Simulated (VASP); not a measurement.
## Dynamics of ZnGaBiSe4 at finite temperature

What do the atoms of ZnGaBiSe4 do when heated? The cell is invented: it takes the structure of a Materials Project entry for ZnGa2Se4 (space group 82 there), with some of its atoms replaced by other elements, volume scaled by an estimate. It may not be a known or stable phase.

Main program and level: VASP 6.6.1; PBE; plane waves and PAW (Bi, Se, Ga, Zn); invented cell.

Most raw output is cut from this account.

### 1. Set-up

It takes space group I-4 (No. 82, tetragonal). Conventional cell: a = 5.678 Å, b = 5.678 Å, c = 11.183 Å, α = 90.00°, β = 90.00°, γ = 90.00°. Bi has 4 Se at 2.47 Å nearest. Nearest to Se lie 1 Bi at 2.47 Å and 1 Ga at 2.47 Å and 1 Zn at 2.52 Å. Ga has 4 Se at 2.47 Å nearest. Nearest to Zn lie 4 Se at 2.52 Å. It derives from ZnGa2Se4. it takes the structure of a Materials Project entry for ZnGa2Se4 (space group 82 there), with some of its atoms replaced by other elements, volume scaled by an estimate. Farther neighbours and most contacts between anions are not listed.

Coordinates:

```cif
data_structure
_symmetry_space_group_name_H-M 'P 1'
_symmetry_Int_Tables_number 1
_cell_length_a 6.8838
_cell_length_b 6.8838
_cell_length_c 6.8838
_cell_angle_alpha 131.284
_cell_angle_beta 131.284
_cell_angle_gamma 71.362
_cell_volume 180.29
loop_
_atom_site_label
_atom_site_type_symbol
_atom_site_fract_x
_atom_site_fract_y
_atom_site_fract_z
_atom_site_occupancy
Bi1 Bi 0.00000 0.00000 0.00000 1
Se2 Se 0.63212 0.12506 0.02155 1
Se3 Se 0.87494 0.89649 0.50707 1
Se4 Se 0.10351 0.61057 0.97845 1
Se5 Se 0.38943 0.36788 0.49293 1
Ga6 Ga 0.25000 0.75000 0.50000 1
Zn7 Zn 0.50000 0.50000 0.00000 1
```

### 2. Relax the host

First cell and atoms are relaxed at a raised cutoff, so that later runs start from this functional's own cell.

The input, INCAR:

```
SYSTEM = ZnGaBiSe4
PREC = Accurate
ENCUT = 360
EDIFF = 1E-06
NELM = 120
ISMEAR = 0
SIGMA = 0.1
LREAL = .FALSE.
ALGO = Normal
GGA = PE
NBANDS = 29
LORBIT = 11
LWAVE = .FALSE.
LCHARG = .FALSE.
KPAR = 4
IBRION = 2
NSW = 40
ISIF = 3
EDIFFG = -0.02
POTIM = 0.4
```

The input, POSCAR:

```
ZnGaBiSe4
1.0
   -2.8391190000      2.8391190000      5.5915900000
    2.8391190000     -2.8391190000      5.5915900000
    2.8391190000      2.8391190000     -5.5915900000
Bi Se Ga Zn
1 4 1 1
Direct
    0.0000000000      0.0000000000      0.0000000000
    0.6321246200      0.1250571800      0.0215517100
    0.8749428200      0.8964945300      0.5070674400
    0.1035054700      0.6105729100      0.9784482900
    0.3894270900      0.3678753800      0.4929325600
    0.2500000000      0.7500000000      0.5000000000
    0.5000000000      0.5000000000      0.0000000000
```

The input, KPOINTS:

```
Automatic mesh
0
Gamma
5 5 5
0 0 0
```

PAW data sets: Bi, Se, Ga and Zn (PBE family, release 64).

Started as:

```bash
> mpirun -np 4 vasp_std
```

Run time: 4.2 min. Hardware: 4 MPI ranks of Intel Xeon 6975P-C (Granite Rapids), shared host; peak memory 1.6 GiB; 15 min of CPU time.

The gap is read on the k-mesh alone, so it is an upper bound where the band edges lie off the mesh. After so large a change of volume the plane waves of the start cell no longer fit, so the final stress carries a basis-set error. The data sets Bi and Ga keep the semicore shell frozen, which is cheaper and a little less accurate. The run keeps the 4 symmetry operations of its start, so it cannot find a distortion of lower symmetry.

Step by step:

| step | energy less that of the first step (eV) | largest force (eV/Å) | pressure (GPa) | volume (Å³) |
| --- | --- | --- | --- | --- |
| 1 | 0.0000 | 4.5558 | 13.72 | 180.29 |
| 2 | -2.2982 | 0.8613 | -4.23 | 230.34 |
| 3 | -2.4473 | 1.1190 | -1.95 | 217.85 |
| 4 | -2.6940 | 0.8118 | -1.07 | 211.43 |
| 5 | -2.8632 | 0.2557 | 1.39 | 199.74 |
| 6 | -2.8660 | 0.2848 | 1.04 | 201.08 |
| 7 | -2.9067 | 0.1130 | 0.01 | 204.77 |
| 8 | -2.9093 | 0.1430 | -0.33 | 206.04 |
| 9 | -2.9238 | 0.1212 | -0.07 | 205.29 |
| 10 | -2.9321 | 0.1590 | 0.23 | 204.30 |
| 11 | -2.9325 | 0.1777 | 0.29 | 204.05 |
| 12 | -2.9442 | 0.1542 | 0.00 | 205.73 |
| 13 | -2.9507 | 0.1390 | -0.33 | 207.67 |
| 14 | -2.9558 | 0.0312 | 0.35 | 205.82 |
| 15 | -2.9564 | 0.0198 | 0.17 | 206.28 |
| 16 | -2.9572 | 0.0286 | 0.01 | 207.23 |
| 17 | -2.9572 | 0.0252 | 0.04 | 207.15 |
| 18 | -2.9572 | 0.0262 | 0.03 | 207.17 |
| 19 | -2.9574 | 0.0167 | -0.04 | 207.46 |

| conventional cell, symmetrised | before | after | change |
| --- | --- | --- | --- |
| a (Å) | 5.678 | 6.152 | +8.3 % |
| b (Å) | 5.678 | 6.152 | +8.3 % |
| c (Å) | 11.183 | 10.964 | -2.0 % |
| volume (Å³/atom) | 25.76 | 29.64 | +15.1 % |

The atoms that moved most (Å, as changes of fractional coordinates times the final cell):

| atom | dx | dy | dz | length |
| --- | --- | --- | --- | --- |
| Se2 | 0.090 | -0.267 | -0.112 | 0.303 |
| Se3 | -0.267 | -0.090 | 0.112 | 0.303 |
| Se4 | -0.090 | 0.267 | -0.112 | 0.303 |
| Se5 | 0.267 | 0.090 | 0.112 | 0.303 |

Final coordinates:

```cif
data_structure
_symmetry_space_group_name_H-M 'P 1'
_symmetry_Int_Tables_number 1
_cell_length_a 6.9982
_cell_length_b 6.9982
_cell_length_c 6.9982
_cell_angle_alpha 127.855
_cell_angle_beta 127.855
_cell_angle_gamma 76.861
_cell_volume 207.46
loop_
_atom_site_label
_atom_site_type_symbol
_atom_site_fract_x
_atom_site_fract_y
_atom_site_fract_z
_atom_site_occupancy
Bi1 Bi 0.00000 0.00000 0.00000 1
Se2 Se 0.57850 0.12952 0.99275 1
Se3 Se 0.87048 0.86323 0.44898 1
Se4 Se 0.13677 0.58575 0.00725 1
Se5 Se 0.41425 0.42150 0.55102 1
Ga6 Ga 0.25000 0.75000 0.50000 1
Zn7 Zn 0.50000 0.50000 0.00000 1
```

Numbers from this step:

```yaml
electronic_cycles: 150
electrons: 44
free_energy_toten: -25.17 eV
fermi_energy: 2.200 eV
metallic: no
gap_on_the_k_mesh: 1.121 eV
least_direct_gap_on_the_k_mesh: 1.783 eV
```

The run ended after 19 ionic steps, 2.957 eV below its first step, once forces and stress met EDIFFG = -0.02.

### 3. Molecular dynamics

System of this step: ZnGaBiSe4. The structure is tetragonal, space group I-4 (No. 82). The conventional cell has a = 6.152 Å, b = 6.152 Å, c = 10.964 Å, α = 90.00°, β = 90.00°, γ = 90.00°. Nearest to Bi lie 4 Se at 2.86 Å. Nearest to Se lie 1 Ga at 2.46 Å and 1 Zn at 2.50 Å and 1 Bi at 2.86 Å. Nearest to Ga lie 4 Se at 2.46 Å. Zn has 4 Se at 2.50 Å nearest. it takes the structure of a Materials Project entry for ZnGa2Se4 (space group 82 there), with some of its atoms replaced by other elements, volume scaled by an estimate. Farther neighbours and most contacts between anions are not listed.

Few k-points, a looser threshold and, at fixed cell, a modest cutoff make many steps affordable, at some cost in the accuracy of forces and more in that of pressure. The electronic smearing is set to the highest ionic temperature of the stage, and to no less than 300 K.

The input, INCAR:

```
SYSTEM = ZnGaBiSe4
PREC = Normal
ENCUT = 240
EDIFF = 1E-04
NELM = 120
ISMEAR = -1
SIGMA = 0.1206
LREAL = Auto
ALGO = VeryFast
GGA = PE
LWAVE = .FALSE.
LCHARG = .FALSE.
NCORE = 4
IBRION = 0
NSW = 250
POTIM = 2
TEBEG = 1400
TEEND = 1400
ISYM = 0
ISIF = 2
NELMIN = 4
MAXMIX = 40
NBLOCK = 1
RANDOM_SEED = 738593 0 0
NWRITE = 1
MDALGO = 1
ANDERSEN_PROB = 0
```

The input, POSCAR:

```
ZnGaBiSe4
1.0
    0.0000000000      0.0000000000     10.9643258404
    6.1515888920     -6.1515888766      0.0000000000
    6.1515888766      6.1515888920    -10.9643258404
Bi Se Ga Zn
4 16 4 4
Direct
    0.0000000000      0.0000000000      0.0000000000
    0.0000000000      0.0000000000      0.5000000000
    0.5000000000      0.5000000000      0.0000000000
    0.5000000000      0.5000000000      0.5000000000
    0.3540089494      0.7755122695      0.4963752615
    0.3540089494      0.7755122695      0.9963752614
    0.8540089494      0.2755122695      0.4963752614
    0.8540089494      0.2755122695      0.9963752615
    0.8668540425      0.9963752614      0.2244877305
    0.8668540425      0.9963752614      0.7244877305
    0.3668540425      0.4963752614      0.2244877305
    0.3668540425      0.4963752614      0.7244877305
    0.3612584266      0.2244877304      0.0036247386
    0.3612584266      0.2244877304      0.5036247386
    0.8612584266      0.7244877304      0.0036247386
    0.8612584266      0.7244877304      0.5036247386
    0.4178785816      0.0036247385      0.2755122695
    0.4178785816      0.0036247385      0.7755122695
    0.9178785816      0.5036247386      0.2755122695
    0.9178785816      0.5036247386      0.7755122695
    0.5000000000      0.2500000000      0.2500000000
    0.5000000000      0.2500000000      0.7500000000
    0.0000000000      0.7500000000      0.2500000000
    0.0000000000      0.7500000000      0.7500000000
    0.5000000000      0.0000000000      0.0000000000
    0.5000000000      0.0000000000      0.5000000000
    0.0000000000      0.5000000000      0.0000000000
    0.0000000000      0.5000000000      0.5000000000
```

The input, KPOINTS:

```
Automatic mesh
0
Gamma
1 1 1
0 0 0
```

Started as:

```bash
> mpirun -np 4 vasp_gam
```

Elapsed: 5.6 min, on 4 MPI ranks; peak memory 0.7 GiB.

Rows from the run:

| time (fs) | T (K) | potential (meV/atom) | conserved (meV/atom) |
| --- | --- | --- | --- |
| 2.0 | 1400 | 0.0 | 0.00 |
| 36.0 | 641 | 94.7 | 0.14 |
| 68.0 | 732 | 83.3 | 0.08 |
| 102.0 | 608 | 98.8 | 0.10 |
| 134.0 | 663 | 91.9 | 0.07 |
| 168.0 | 587 | 101.4 | 0.06 |
| 202.0 | 621 | 97.1 | 0.03 |
| 234.0 | 736 | 82.8 | 0.03 |
| 268.0 | 606 | 99.0 | 0.06 |
| 300.0 | 589 | 101.1 | 0.06 |
| 334.0 | 678 | 90.0 | 0.04 |
| 368.0 | 694 | 88.1 | 0.03 |
| 400.0 | 761 | 79.7 | 0.03 |
| 434.0 | 828 | 71.3 | 0.00 |
| 466.0 | 698 | 87.5 | 0.01 |
| 500.0 | 829 | 71.2 | -0.02 |

Mean square displacement at the end: Bi 0.33 Å², Se 0.27 Å², Ga 0.22 Å², Zn 0.23 Å².

Positions (Å) and forces (eV/Å) at 500.0 fs:

```xyz
28
Lattice="0.000 0.000 10.964 6.152 -6.152 0.000 6.152 6.152 -10.964" Properties=species:S:1:pos:R:3:forces:R:3 pbc="T T T"
Bi    0.166    0.005   10.734   -0.379   -0.273    0.555
Bi    3.511    3.010   -4.640   -1.600   -1.095    0.114
Bi    2.904   -2.857    5.195    0.466   -0.527   -0.210
Bi    5.739   -0.052   -0.041   -0.269    0.462    0.337
Se    7.453   -1.277   -1.710    0.402   -1.033   -0.244
Se   10.688    1.327   -7.150   -0.356   -0.133   -0.310
Se    4.791    1.452    4.452    0.993   -0.797   -0.450
Se    7.906    4.184   -1.523    0.701   -0.184    0.559
Se    7.253   -4.875    7.131    0.432    0.592    0.838
Se   10.291   -1.467    0.986    0.160    0.165    0.549
Se    4.496   -1.855    1.715   -0.316    0.695    0.435
Se    7.831    1.281   -4.254   -0.576    0.625   -0.008
Se    1.311   -0.892    3.745    0.564    0.331   -0.423
Se    4.479    2.115   -2.201    0.235   -0.748    0.702
Se    4.489   -4.289    9.807    0.193   -0.252   -0.240
Se    7.879   -1.920    4.463    0.056    0.348   -0.794
Se    2.226    1.675    1.161   -0.327   -0.268   -0.010
Se    5.180    4.916   -3.788    0.517    1.591   -0.681
Se    4.622   -1.589    7.049    0.372    0.134   -0.579
Se    7.525    1.291    1.759   -0.136    0.227   -0.195
Ga    3.428    0.306    2.841   -0.884   -0.864   -0.217
Ga    6.566    3.089   -3.199    0.224   -0.858    0.822
Ga    6.057   -3.158   -2.569   -0.395    0.452   -0.846
Ga    8.969   -0.270    3.045    0.674   -0.125   -0.970
Zn    6.023   -5.950    5.343   -0.124    0.013   -0.001
Zn    9.032   -2.955   -0.550    0.601    0.703   -0.048
Zn    8.998    2.880    0.240   -0.333    0.138    0.365
Zn    6.214   -0.524    5.243   -0.853    0.712    0.881
```

Numbers from this step:

```
electronic cycles                          : 1018
electrons                                  : 176
mean temperature over the second half      : 702.2 K
mean potential energy over the second half : -3.463 eV/atom
drift of conserved energy                  : -0.3387 meV/atom/ps
```

The pair distribution g(r) has structure finer than the step of the table below, so its rows give means over 0.25 Å, whole bins alone (the curve runs from 0.0429 to 5.96 Å). Peaks (Å: height): Se-Se 3.986: 3.35; Se-Bi 2.786: 6.83, 5.014: 2.17; Se-Ga 2.443: 10.8, 5.014: 2.56; Bi-Bi 5.614: 4.01, 5.871: 1.48; Bi-Ga 3.729: 4.22, 3.986: 4.83, 4.500: 5.57.

Second half of the stage. Pair distribution g(r) against r; means over each step:

| r (Å) | Se-Se | Se-Bi | Se-Ga | Bi-Bi | Bi-Ga | Ga-Ga |
| --- | --- | --- | --- | --- | --- | --- |
| 1.75 | 0 | 0 | 0 | 0 | 0 | 0 |
| 2.00 | 0 | 0 | 0.0118 | 0 | 0 | 0 |
| 2.25 | 0 | 0 | 2.92 | 0 | 0 | 0 |
| 2.50 | 0 | 0.226 | 7.17 | 0 | 0 | 0 |
| 2.75 | 0 | 4.33 | 0.803 | 0 | 0 | 0 |
| 3.00 | 0 | 3.32 | 0.0450 | 0 | 0 | 0 |
| 3.25 | 0.275 | 0.267 | 0 | 0 | 0.118 | 0 |
| 3.50 | 0.678 | 0.116 | 0 | 0 | 1.16 | 0 |
| 3.75 | 1.96 | 0.339 | 0 | 0 | 2.95 | 0 |
| 4.00 | 2.79 | 0.822 | 0.0157 | 0 | 3.44 | 0 |
| 4.25 | 2.45 | 0.974 | 0.273 | 0 | 3.92 | 0 |
| 4.50 | 1.41 | 1.17 | 1.27 | 0 | 3.72 | 0 |
| 4.75 | 0.994 | 1.31 | 2.02 | 0 | 0.266 | 0 |
| 5.00 | 0.801 | 1.70 | 2.17 | 0 | 0.00686 | 0 |
| 5.25 | 0.522 | 1.24 | 1.22 | 0 | 0 | 0 |
| 5.50 | 0.326 | 0.776 | 0.643 | 0.885 | 0 | 0.428 |
| 5.75 | 0.475 | 0.318 | 0.443 | 1.74 | 0 | 1.36 |

Beyond half the shortest lattice vector, 4.3 Å, g(r) counts periodic images.

From every step, with the plain mean of all displacements taken off; figures from the saved frames alone differ a little. Mean square displacement against time:

| time (fs) | Bi (Å²) | Se (Å²) | Ga (Å²) | Zn (Å²) |
| --- | --- | --- | --- | --- |
| 25 | 0.0098 | 0.0215 | 0.0379 | 0.0117 |
| 50 | 0.0326 | 0.0584 | 0.0646 | 0.0242 |
| 75 | 0.0575 | 0.0955 | 0.0809 | 0.0442 |
| 100 | 0.0798 | 0.135 | 0.0801 | 0.0846 |
| 125 | 0.100 | 0.171 | 0.0614 | 0.129 |
| 150 | 0.120 | 0.201 | 0.0527 | 0.167 |
| 175 | 0.141 | 0.225 | 0.0551 | 0.188 |
| 200 | 0.162 | 0.241 | 0.0459 | 0.179 |
| 225 | 0.184 | 0.246 | 0.0390 | 0.169 |
| 250 | 0.204 | 0.240 | 0.0589 | 0.21 |
| 275 | 0.214 | 0.229 | 0.0966 | 0.296 |
| 300 | 0.215 | 0.224 | 0.0932 | 0.378 |
| 325 | 0.216 | 0.229 | 0.0733 | 0.418 |
| 350 | 0.223 | 0.234 | 0.0767 | 0.440 |
| 375 | 0.237 | 0.234 | 0.0771 | 0.457 |
| 400 | 0.257 | 0.241 | 0.08 | 0.423 |
| 425 | 0.284 | 0.259 | 0.0900 | 0.350 |
| 450 | 0.314 | 0.277 | 0.128 | 0.284 |
| 475 | 0.332 | 0.279 | 0.184 | 0.238 |

### 4. What came out

| Property | Result |
| --- | --- |
| stage 1 (nve, 1400 to 1400 K) | mean temperature over the second half 702 K |

What this shows: Over the second half of the last stage the temperature averages 702 K (started at 1400 K, with no thermostat). The stage lasts 498 fs, and over its second half the mean square displacements average 0.26 Å² for Bi, 0.25 Å² for Se, 0.10 Å² for Ga and 0.35 Å² for Zn. The run is short and the cell small, so averages carry sampling noise and a crystal can overheat past its melting point. The potential energy still drifts in the second half, so the structure has not settled and the averages are not those of equilibrium. Pair distances beyond half the cell's width count periodic images.

[Lines on the potential files, build, host, timing and source positions are cut from VASP's logs without a mark.]

[Logs are printed without paths, hosts, clocks, repeated set-up lines and the standing remarks that a program may print on its own settings, such as how far it seeks lower states.]

[Hosts, paths, dates, database ids (printed as entryN), source tags and the programs' standing remarks are cut or masked in the printed files.]

[Runs that stopped without an error message from VASP are left out.]
